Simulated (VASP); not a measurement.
# SnTe: relaxation of the cell

SnTe, Fm-3m (no. 225), 2 atoms in the cell. PBEsol; PAW potentials Te, Sn_d (PBE set).

## Input

INCAR.step1:
```
SYSTEM = SnTe
ALGO = Normal
EDIFF = 1E-8
EDIFFG = -0.005
ENCUT = 430
GGA = PS
IBRION = 2
ISIF = 3
ISMEAR = 0
KPAR = 2
LASPH = .True.
LCHARG = .False.
LREAL = .False.
LWAVE = .False.
NELM = 120
NSW = 60
PREC = Accurate
SIGMA = 0.02
```

INCAR.step2, as INCAR.step1 but for:
```
- EDIFFG = -0.005
- IBRION = 2
+ EDIFFG = -0.001
+ IBRION = 1
```

KPOINTS:
```
k-points
0
Gamma
  8 8 8
```

POSCAR.step1:
```
SnTe
1.0
    0.0000000000      3.1508500000      3.1508500000
    3.1508500000      0.0000000000      3.1508500000
    3.1508500000      3.1508500000      0.0000000000
Te Sn
1 1
Direct
    0.5000000000      0.5000000000      0.5000000000
    0.0000000000      0.0000000000      0.0000000000
```

Commands (each step's output is kept before the next begins):
```
cat potpaw_PBE.64/Te/POTCAR potpaw_PBE.64/Sn_d/POTCAR > POTCAR
cp INCAR.step1 INCAR
cp POSCAR.step1 POSCAR
mpirun -np 2 vasp_std > vasp.out
cp CONTCAR POSCAR
cp INCAR.step2 INCAR
mpirun -np 2 vasp_std > vasp.out
```

## Result

- Volume (A^3): 62.215
- Pressure left (GPa): 0.00
- Ionic steps: 4
- SCF steps in all: 49

Ionic steps (each pass sets up its plane waves anew for its first cell):

| Pass | Step | Energy (eV) | Volume (A^3/atom) | Pressure (GPa) | SCF steps |
|---|---|---|---|---|---|
| 1 | 1 | -8.33761 | 31.2812 | -0.26 | 16 |
| 1 | 2 | -8.33786 | 31.0502 | 0.09 | 10 |
| 1 | 3 | -8.33789 | 31.1075 | 0.00 | 8 |
| 2 | 4 | -8.33788 | 31.1075 | 0.00 | 15 |

The volume after each pass is 31.1075, 31.1075 A^3/atom.

VASP 6.6.1 took 26 s on 2 cores (Intel Xeon Platinum 8488C (Sapphire Rapids)), a shared host.
